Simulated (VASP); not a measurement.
# MnCl2 (R-3m) in VASP: single point with PBEsol+U

Aim: the single point of MnCl2 with PBEsol+U.

All numbers are computed with VASP 6.6.1; they aren't measurements. Logs are shortened: lines on timing, memory, paths and dates and some standing lists are left out, and cuts for length are marked.

### 1 The cell of the first run

It takes space group R-3m (No. 166, trigonal). Conventional cell: a = 3.686 Å, b = 3.686 Å, c = 17.470 Å, α = 90.00°, β = 90.00°, γ = 120.00°. Mn (site symmetry -3m) has 6 Cl at 2.58 Å within 3.4 Å. Cl (site symmetry 3m) has 3 Mn at 2.58 Å within 3.4 Å.

### 2 Single point, PBEsol+U, collinear spin, ferromagnetic start

Input file INCAR:

```
SYSTEM = MnCl2
ALGO = Normal ; EDIFF = 1E-6
ENCUT = 680 ; GGA = PS
GGA_COMPAT = .FALSE. ; ISIF = 2
ISMEAR = 0 ; ISPIN = 2
LASPH = .TRUE. ; LCHARG = .FALSE.
LDAU = .TRUE. ; LDAUJ = 0 0
LDAUL = 2 -1 ; LDAUPRINT = 1
LDAUTYPE = 2 ; LDAUU = 3 0
LMAXMIX = 4 ; LORBIT = 11
LREAL = .FALSE. ; LWAVE = .FALSE.
MAGMOM = 4.94 0.08 0.08 ; NBANDS = 26
NELM = 200 ; PREC = Accurate
SIGMA = 0.05
```

Input file KPOINTS:

```
k-points
0
G
  6 6 6
  0 0 0
```

Input file POSCAR:

```
MnCl2
1.0
    1.8430003400      1.0640567400      5.8233308300
   -1.8430003400      1.0640567400      5.8233308300
    0.0000000000     -2.1281134900      5.8233308300
Mn Cl
1 2
Direct
    0.0000000000      0.0000000000      0.0000000000
    0.2500000000      0.2500000000      0.2500000000
    0.7500000000      0.7500000000      0.7500000000
```

Potentials or basis: VASP PAW PBE potentials, release 64 (Mn_sv, Cl).

Started as:

```bash
$ cat potpaw_PBE.64/Mn_sv/POTCAR potpaw_PBE.64/Cl/POTCAR > POTCAR
$ mpirun -np 1 vasp_std > vasp.out
```

OUTCAR:

```text
SYSTEM = MnCl2
   EDIFF = 1E-6
   ENCUT = 680
   GGA = PS
   ISIF = 2
   ISMEAR = 0
   ISPIN = 2
   LASPH = .TRUE.
   LORBIT = 11
   LREAL = .FALSE.
   NELM = 200
   PREC = Accurate

 ion  position               nearest neighbor table
   1  0.000  0.000  0.000-   3 2.58   3 2.58   2 2.58   2 2.58   3 2.58   2 2.58
   2  0.250  0.250  0.250-   1 2.58   1 2.58   1 2.58
   3  0.750  0.750  0.750-   1 2.58   1 2.58   1 2.58

  LATTYP: Found a trigonal (rhomboedric) cell.
 ALAT       =     6.2000039480
 COS(alpha) =     0.8232754459

  Lattice vectors:

 A1 = (   1.8430003400,   1.0640567400,   5.8233308300)
 A2 = (  -1.8430003400,   1.0640567400,   5.8233308300)
 A3 = (   0.0000000000,  -2.1281134900,   5.8233308300)

Analysis of symmetry for initial positions (statically):
=====================================================================
 Subroutine PRICEL returns:
 Original cell was already a primitive cell.

 Routine SETGRP: Setting up the symmetry group for a
 trigonal (rhombohedral) supercell.

 Subroutine GETGRP returns: Found 12 space group operations
 (whereof 12 operations were pure point group operations)
 out of a pool of 12 trial point group operations.

The static configuration has the point symmetry D_3d.

Analysis of symmetry for dynamics (positions and initial velocities):
=====================================================================
 Subroutine PRICEL returns:
 Original cell was already a primitive cell.

 Routine SETGRP: Setting up the symmetry group for a
 trigonal (rhombohedral) supercell.

 Subroutine GETGRP returns: Found 12 space group operations
 (whereof 12 operations were pure point group operations)
 out of a pool of 12 trial point group operations.

The dynamic configuration has the point symmetry D_3d.

Analysis of structural, dynamic, and magnetic symmetry:
=====================================================================
 Subroutine PRICEL returns:
 Original cell was already a primitive cell.

 Routine SETGRP: Setting up the symmetry group for a
 trigonal (rhombohedral) supercell.

 Subroutine GETGRP returns: Found 12 space group operations
 (whereof 12 operations were pure point group operations)
 out of a pool of 12 trial point group operations.

The overall configuration has the point symmetry D_3d.

 Subroutine INISYM returns: Found 12 space group operations
 (whereof 12 operations are pure point group operations),
 and found     1 'primitive' translations

----------------------------------------------------------------------------------------

                                     Primitive cell

  volume of cell :      68.5193

  direct lattice vectors                    reciprocal lattice vectors
     1.843000340  1.064056740  5.823330830     0.271296749  0.156633251  0.057241009
    -1.843000340  1.064056740  5.823330830    -0.271296749  0.156633251  0.057241009
     0.000000000 -2.128113490  5.823330830     0.000000000 -0.313266501  0.057241009

  length of vectors
     6.200003948  6.200003948  6.200003950     0.318453190  0.318453190  0.318453190

  position of ions in fractional coordinates (direct lattice)
     0.000000000  0.000000000  0.000000000
     0.250000000  0.250000000  0.250000000
     0.750000000  0.750000000  0.750000000

  ion indices of the primitive-cell ions
   primitive index   ion index
                 1           1
                 2           2
                 3           3

----------------------------------------------------------------------------------------

 KPOINTS: k-points

Automatic generation of k-mesh.
 Grid dimensions read from file:
 generate k-points for:    6    6    6

 Generating k-lattice:

  Cartesian coordinates                     Fractional coordinates (reciprocal lattice)
     0.045216125  0.026105542  0.009540168     0.166666667 -0.000000000 -0.000000000
    -0.045216125  0.026105542  0.009540168    -0.000000000  0.166666667 -0.000000000
     0.000000000 -0.052211084  0.009540168    -0.000000000 -0.000000000  0.166666667

  Length of vectors
     0.053075532  0.053075532  0.053075532

  Shift w.r.t. Gamma in fractional coordinates (k-lattice)
     0.000000000  0.000000000  0.000000000

 Subroutine IBZKPT returns following result:
 ===========================================

 Found     32 irreducible k-points:

 Following reciprocal coordinates:
            Coordinates               Weight
  0.000000  0.000000  0.000000      1.000000
  0.166667  0.000000  0.000000      6.000000
  0.333333  0.000000  0.000000      6.000000
  0.500000  0.000000  0.000000      3.000000
  0.166667  0.166667  0.000000      6.000000
  0.333333  0.166667  0.000000     12.000000
[... 16 lines left out ...]
  0.500000  0.500000  0.166667      6.000000
 -0.333333  0.500000  0.166667     12.000000
 [... further k-points ...]
   k-points           NKPTS =     32   k-points in BZ     NKDIM =     32   number of bands    NBANDS=     26
   number of dos      NEDOS =    301   number of ions     NIONS =      3
   total plane-waves  NPLWV = 157464
   dimension x,y,z NGX =    54 NGY =   54 NGZ =   54
   dimension x,y,z NGXF=   108 NGYF=  108 NGZF=  108
   ions per type =               1   2
   NGX,Y,Z   is equivalent  to a cutoff of  14.48, 14.48, 14.48 a.u.
   NGXF,Y,Z  is equivalent  to a cutoff of  28.96, 28.96, 28.96 a.u.
 SYSTEM =  MnCl2
   PREC   = accura    normal or accurate (medium, high low for compatibility)
   ISTART =      0    job   : 0-new  1-cont  2-samecut
   ICHARG =      2    charge: 1-file 2-atom 10-const
   ISPIN  =      2    spin polarized calculation?
   LNONCOLLINEAR =      F non collinear calculations
   LSORBIT =      F    spin-orbit coupling
   LASPH  =      T    aspherical Exc in radial PAW
   ENCUT  =  680.0 eV  49.98 Ry    7.07 a.u.  13.18 13.18 13.18*2*pi/ulx,y,z
   NELM   =    200;   NELMIN=  2; NELMDL= -5     # of ELM steps
   EDIFF  = 0.1E-05   stopping-criterion for ELM
   LREAL  =      F    real-space projection
   EDIFFG = 0.1E-04   stopping-criterion for IOM
   NSW    =      0    number of steps for IOM
   IBRION =     -1    ionic relax: 0-MD 1-quasi-New 2-CG
   NFREE  =      0    steps in history (QN), initial steepest desc. (CG)
   ISIF   =      2    stress and relaxation
   ISYM   =      2    0-nonsym 1-usesym 2-fastsym
   POTIM  = 0.5000    time-step for ionic-motion
   TEBEG  =    0.0;   TEEND  =   0.0 temperature during run
   PSTRESS=    0.0 pullay stress
   NELECT =      29.0000    total number of electrons
   NUPDOWN=      -1.0000    fix difference up-down
   EMIN   =  10.00;   EMAX   =-10.00  energy-range for DOS
   EFERMI =   0.00;   METHOD = LEGACY
   ISMEAR =     0;   SIGMA  =   0.05  broadening in eV -4-tet -1-fermi 0-gaus
   EFERMI_NEDOS =   21; number of points for ismear=-14 and -15
   IALGO  =     38    algorithm
   IMIX   =      4    mixing-type and parameters
     AMIX     =   0.40;   BMIX     =  1.00
     AMIX_MAG =   1.60;   BMIX_MAG =  1.00
  volume/ion in A,a.u.               =      22.84       154.13
  Fermi-wavevector in a.u.,A,eV,Ry     =   1.229145  2.322748 20.555654  1.510798
  Thomas-Fermi vector in A             =   2.364044
   LORBIT       =     11    0 simple, 1 ext, 2 COOP (PROOUT), +10 PAW based schemes
 LDA+U is selected, type is set to LDAUTYPE =  2
   angular momentum for each species LDAUL =     2   -1
   U (eV)           for each species LDAUU =   3.0  0.0
   J (eV)           for each species LDAUJ =   0.0  0.0
   GGA     = PS    functional components
   LHFCALC =     F    Hartree Fock is set to
   AEXX    =    0.0000 exact exchange contribution
   IVDW    =     0    specifies the selected vdW correction
   LEPSILON=     F    determine dielectric tensor
   LRPA    =     F    only Hartree local field effects (RPA)
 spin polarized calculation
 Gauss-broadening in eV      SIGMA  =   0.05
  energy-cutoff  :      680.00
  volume of cell :       68.52
 maximum number of plane-waves:      2774
 NGX is ok and might be reduce to    54
   NGX = 27   NGY = 27   NGZ = 27

atom =   1  type =  1  l = 2

 onsite density matrix

spin component  1

  0.9093  0.0000 -0.0000  0.0122 -0.0000
  0.0000  0.9179 -0.0000 -0.0000  0.0122
 -0.0000 -0.0000  0.9023 -0.0000  0.0000
  0.0122 -0.0000 -0.0000  0.9179  0.0000
 -0.0000  0.0122  0.0000  0.0000  0.9093

spin component  2

  0.0271 -0.0000  0.0000  0.0225  0.0000
 -0.0000  0.0397  0.0000  0.0000  0.0225
  0.0000  0.0000  0.0097  0.0000  0.0000
  0.0225  0.0000  0.0000  0.0397 -0.0000
  0.0000  0.0225  0.0000 -0.0000  0.0271

 occupancies and eigenvectors

  o =  0.0097  v =  0.0000  0.0000  0.0000  0.0000  0.0000  0.0000 -0.0000 -1.0000 -0.0000  0.0000      0.0000  0.0000  0.0000  0.0000  0.0000  0.0000  0.0000  0.0000  0.0000  0.0000
  o =  0.0100  v =  0.0000  0.0000  0.0000  0.0000  0.0000  0.0000  0.6044 -0.0000 -0.0000 -0.7967      0.0000  0.0000  0.0000  0.0000  0.0000  0.0000  0.0000  0.0000  0.0000  0.0000
  o =  0.0100  v =  0.0000  0.0000  0.0000  0.0000  0.0000  0.7967 -0.0000  0.0000 -0.6044  0.0000      0.0000  0.0000  0.0000  0.0000  0.0000  0.0000  0.0000  0.0000  0.0000  0.0000
  o =  0.0568  v =  0.0000  0.0000  0.0000  0.0000  0.0000 -0.6044  0.0000  0.0000 -0.7967  0.0000      0.0000  0.0000  0.0000  0.0000  0.0000  0.0000  0.0000  0.0000  0.0000  0.0000
  o =  0.0568  v =  0.0000  0.0000  0.0000  0.0000  0.0000  0.0000  0.7967  0.0000  0.0000  0.6044      0.0000  0.0000  0.0000  0.0000  0.0000  0.0000  0.0000  0.0000  0.0000  0.0000
  o =  0.9006  v =  0.0000 -0.5774 -0.0000  0.0000  0.8165  0.0000  0.0000  0.0000  0.0000  0.0000      0.0000  0.0000  0.0000  0.0000  0.0000  0.0000  0.0000  0.0000  0.0000  0.0000
  o =  0.9006  v = -0.8165  0.0000 -0.0000  0.5774 -0.0000  0.0000  0.0000  0.0000  0.0000  0.0000      0.0000  0.0000  0.0000  0.0000  0.0000  0.0000  0.0000  0.0000  0.0000  0.0000
  o =  0.9023  v =  0.0000 -0.0000  1.0000  0.0000  0.0000  0.0000  0.0000  0.0000  0.0000  0.0000      0.0000  0.0000  0.0000  0.0000  0.0000  0.0000  0.0000  0.0000  0.0000  0.0000
  o =  0.9266  v = -0.5774  0.0000  0.0000 -0.8165  0.0000  0.0000  0.0000  0.0000  0.0000  0.0000      0.0000  0.0000  0.0000  0.0000  0.0000  0.0000  0.0000  0.0000  0.0000  0.0000
  o =  0.9266  v =  0.0000 -0.8165 -0.0000 -0.0000 -0.5774  0.0000  0.0000  0.0000  0.0000  0.0000      0.0000  0.0000  0.0000  0.0000  0.0000  0.0000  0.0000  0.0000  0.0000  0.0000

 number of electron      28.9999997 magnetization       4.9999792

 Free energy of the ion-electron system (eV)
  ---------------------------------------------------
  ext. energy  EPLUGINS =         0.00000000
  ---------------------------------------------------
  free energy    TOTEN  =       -15.75742217 eV

  energy without entropy =      -15.75742217  energy(sigma->0) =      -15.75742217

 E-fermi :   2.5292     XC(G=0):  -9.2017

 val. band max:        2.3172051813   @ k =   0.5000   0.5000   0.5000
 cond. band min:       5.4031822126   @ k =   0.5000   0.5000   0.0000
 fundamental gap:      3.0859770313
 Fermi energy:         2.5291546201

 spin component 1

 k-point     1 :       0.0000    0.0000    0.0000
  band No.  band energies     occupation
      1     -77.8860      1.00000
      2     -46.7587      1.00000
      3     -46.7558      1.00000
      4     -46.7558      1.00000
      5     -12.4000      1.00000
      6     -11.6128      1.00000
[... 685 lines left out ...]
     25      15.6580      0.00000
     26      16.4442      0.00000

 [... further k-points ...]

 spin component 2

 k-point     1 :       0.0000    0.0000    0.0000
  band No.  band energies     occupation
      1     -72.9296      1.00000
      2     -41.8783      1.00000
      3     -41.8783      1.00000
      4     -41.8752      1.00000
      5     -12.2542      1.00000
      6     -11.5034      1.00000
[... 685 lines left out ...]
     25      16.1882      0.00000
     26      17.2005      0.00000

 [... further k-points ...]

------------------------ aborting loop because EDIFF is reached ----------------------------------------

  FORCE on cell =-STRESS in cart. coord.  units (eV):
  Direction    XX          YY          ZZ          XY          YZ          ZX
  --------------------------------------------------------------------------------------
  -------------------------------------------------------------------------------------
  Total       -0.9425469     -0.9425469     -1.1864309      0.0000000      0.0000000      0.0000000
  in kB      -22.0394445    -22.0394445    -27.7421487      0.0000000      0.0000000      0.0000000
  external PRESSURE =     -23.9403459 kB  Pullay stress =       0.0000000 kB

 VOLUME and BASIS-vectors are now :
 -----------------------------------------------------------------------------
  energy-cutoff  :      680.00
  volume of cell :       68.52
      direct lattice vectors                 reciprocal lattice vectors
     1.843000340  1.064056740  5.823330830     0.271296749  0.156633251  0.057241009
    -1.843000340  1.064056740  5.823330830    -0.271296749  0.156633251  0.057241009
     0.000000000 -2.128113490  5.823330830     0.000000000 -0.313266501  0.057241009

 POSITION                                       TOTAL-FORCE (eV/Angst)
 -----------------------------------------------------------------------------------
      0.00000      0.00000      0.00000         0.000000      0.000000     -0.000000
      0.00000     -0.00000      4.36750         0.000000     -0.000000      0.584478
      0.00000     -0.00000     13.10249         0.000000      0.000000     -0.584478
 -----------------------------------------------------------------------------------
    total drift:                                0.000000      0.000000     -0.000000

  FREE ENERGIE OF THE ION-ELECTRON SYSTEM (eV)
  ---------------------------------------------------
  free  energy   TOTEN  =       -15.7574221689 eV

  energy  without entropy=      -15.7574221689  energy(sigma->0) =      -15.75742217

 total charge

# of ion       s       p       d       tot
------------------------------------------
    1        2.110   6.002   4.679  12.791
    2        1.590   3.499   0.000   5.089
    3        1.590   3.499   0.000   5.089
--------------------------------------------------
tot          5.290  13.000   4.679  22.969

 magnetization (x)

# of ion       s       p       d       tot
------------------------------------------
    1        0.022   0.013   4.397   4.433
    2        0.006   0.056   0.000   0.063
    3        0.006   0.056   0.000   0.063
--------------------------------------------------
tot          0.035   0.126   4.397   4.558
```

Run time: 18 min. Hardware: 1 thread of AMD EPYC, shared host; peak memory 0.54 GiB.

Results:

* Free energy: -15.7574 eV
* Pressure: -2.4 GPa
* Largest force: 0.584 eV/Å
* Band gap on the k mesh: 3.09 eV (least direct gap 3.11 eV)
* Net moment: 5.00 μB per cell
* Site moments: Mn +4.43; Cl +0.06 μB
* Valence electrons inside the program's atomic spheres: Mn 12.79; Cl 5.09

Forces in eV/Å, atoms in the order of the input:
```
Mn   0.000  0.000  0.000
Cl   0.000  0.000  0.584
Cl   0.000  0.000 -0.584
```

Levels at points of the mesh, in eV from the valence-band top:
Spin up:
| k point | band 13 | band 14 | band 15 | band 16 | band 17 | band 18 | band 19 | band 20 | band 21 | band 22 |
| --- | --- | --- | --- | --- | --- | --- | --- | --- | --- | --- |
| (0.00, 0.00, 0.00) | -1.26 | -1.26 | -1.02 | -0.10 | -0.10 | 3.68 | 5.67 | 8.97 | 8.97 | 11.07 |
| (0.50, 0.00, 0.00) | -2.43 | -2.12 | -2.10 | -0.54 | -0.29 | 5.59 | 6.80 | 8.50 | 8.98 | 9.93 |
| (0.50, 0.50, 0.00) | -2.34 | -2.18 | -2.09 | -0.05 | -0.03 | 4.78 | 5.91 | 8.01 | 9.15 | 9.45 |
| (0.50, 0.50, 0.50) | -1.98 | -1.39 | -1.39 | 0.00 | 0.00 | 4.98 | 5.76 | 9.33 | 9.33 | 10.21 |
Spin down:
| k point | band 10 | band 11 | band 12 | band 13 | band 14 | band 15 |
| --- | --- | --- | --- | --- | --- | --- |
| (0.00, 0.00, 0.00) | -1.14 | -1.14 | -0.91 | 3.76 | 3.76 | 3.94 |
| (0.50, 0.00, 0.00) | -2.30 | -2.07 | -1.95 | 3.31 | 4.41 | 4.45 |
| (0.50, 0.50, 0.00) | -1.93 | -1.84 | -1.64 | 3.09 | 4.42 | 4.45 |
| (0.50, 0.50, 0.50) | -1.88 | -1.28 | -1.28 | 3.78 | 3.78 | 3.78 |

Eigenvalues of the final occupation matrices:
| site | spin | trace | eigenvalues |
| --- | --- | --- | --- |
| site 1 d | 1 | 4.56 | 0.90 0.90 0.90 0.93 0.93 |
| site 1 d | 2 | 0.14 | 0.01 0.01 0.01 0.06 0.06 |

Caveat: the PAW data sets were made with another functional, which shifts forces and pressure a little; a cell with one magnetic atom can't hold antiferromagnetic order, which such compounds often take. The state reached can hang on the start; a lower one may exist.
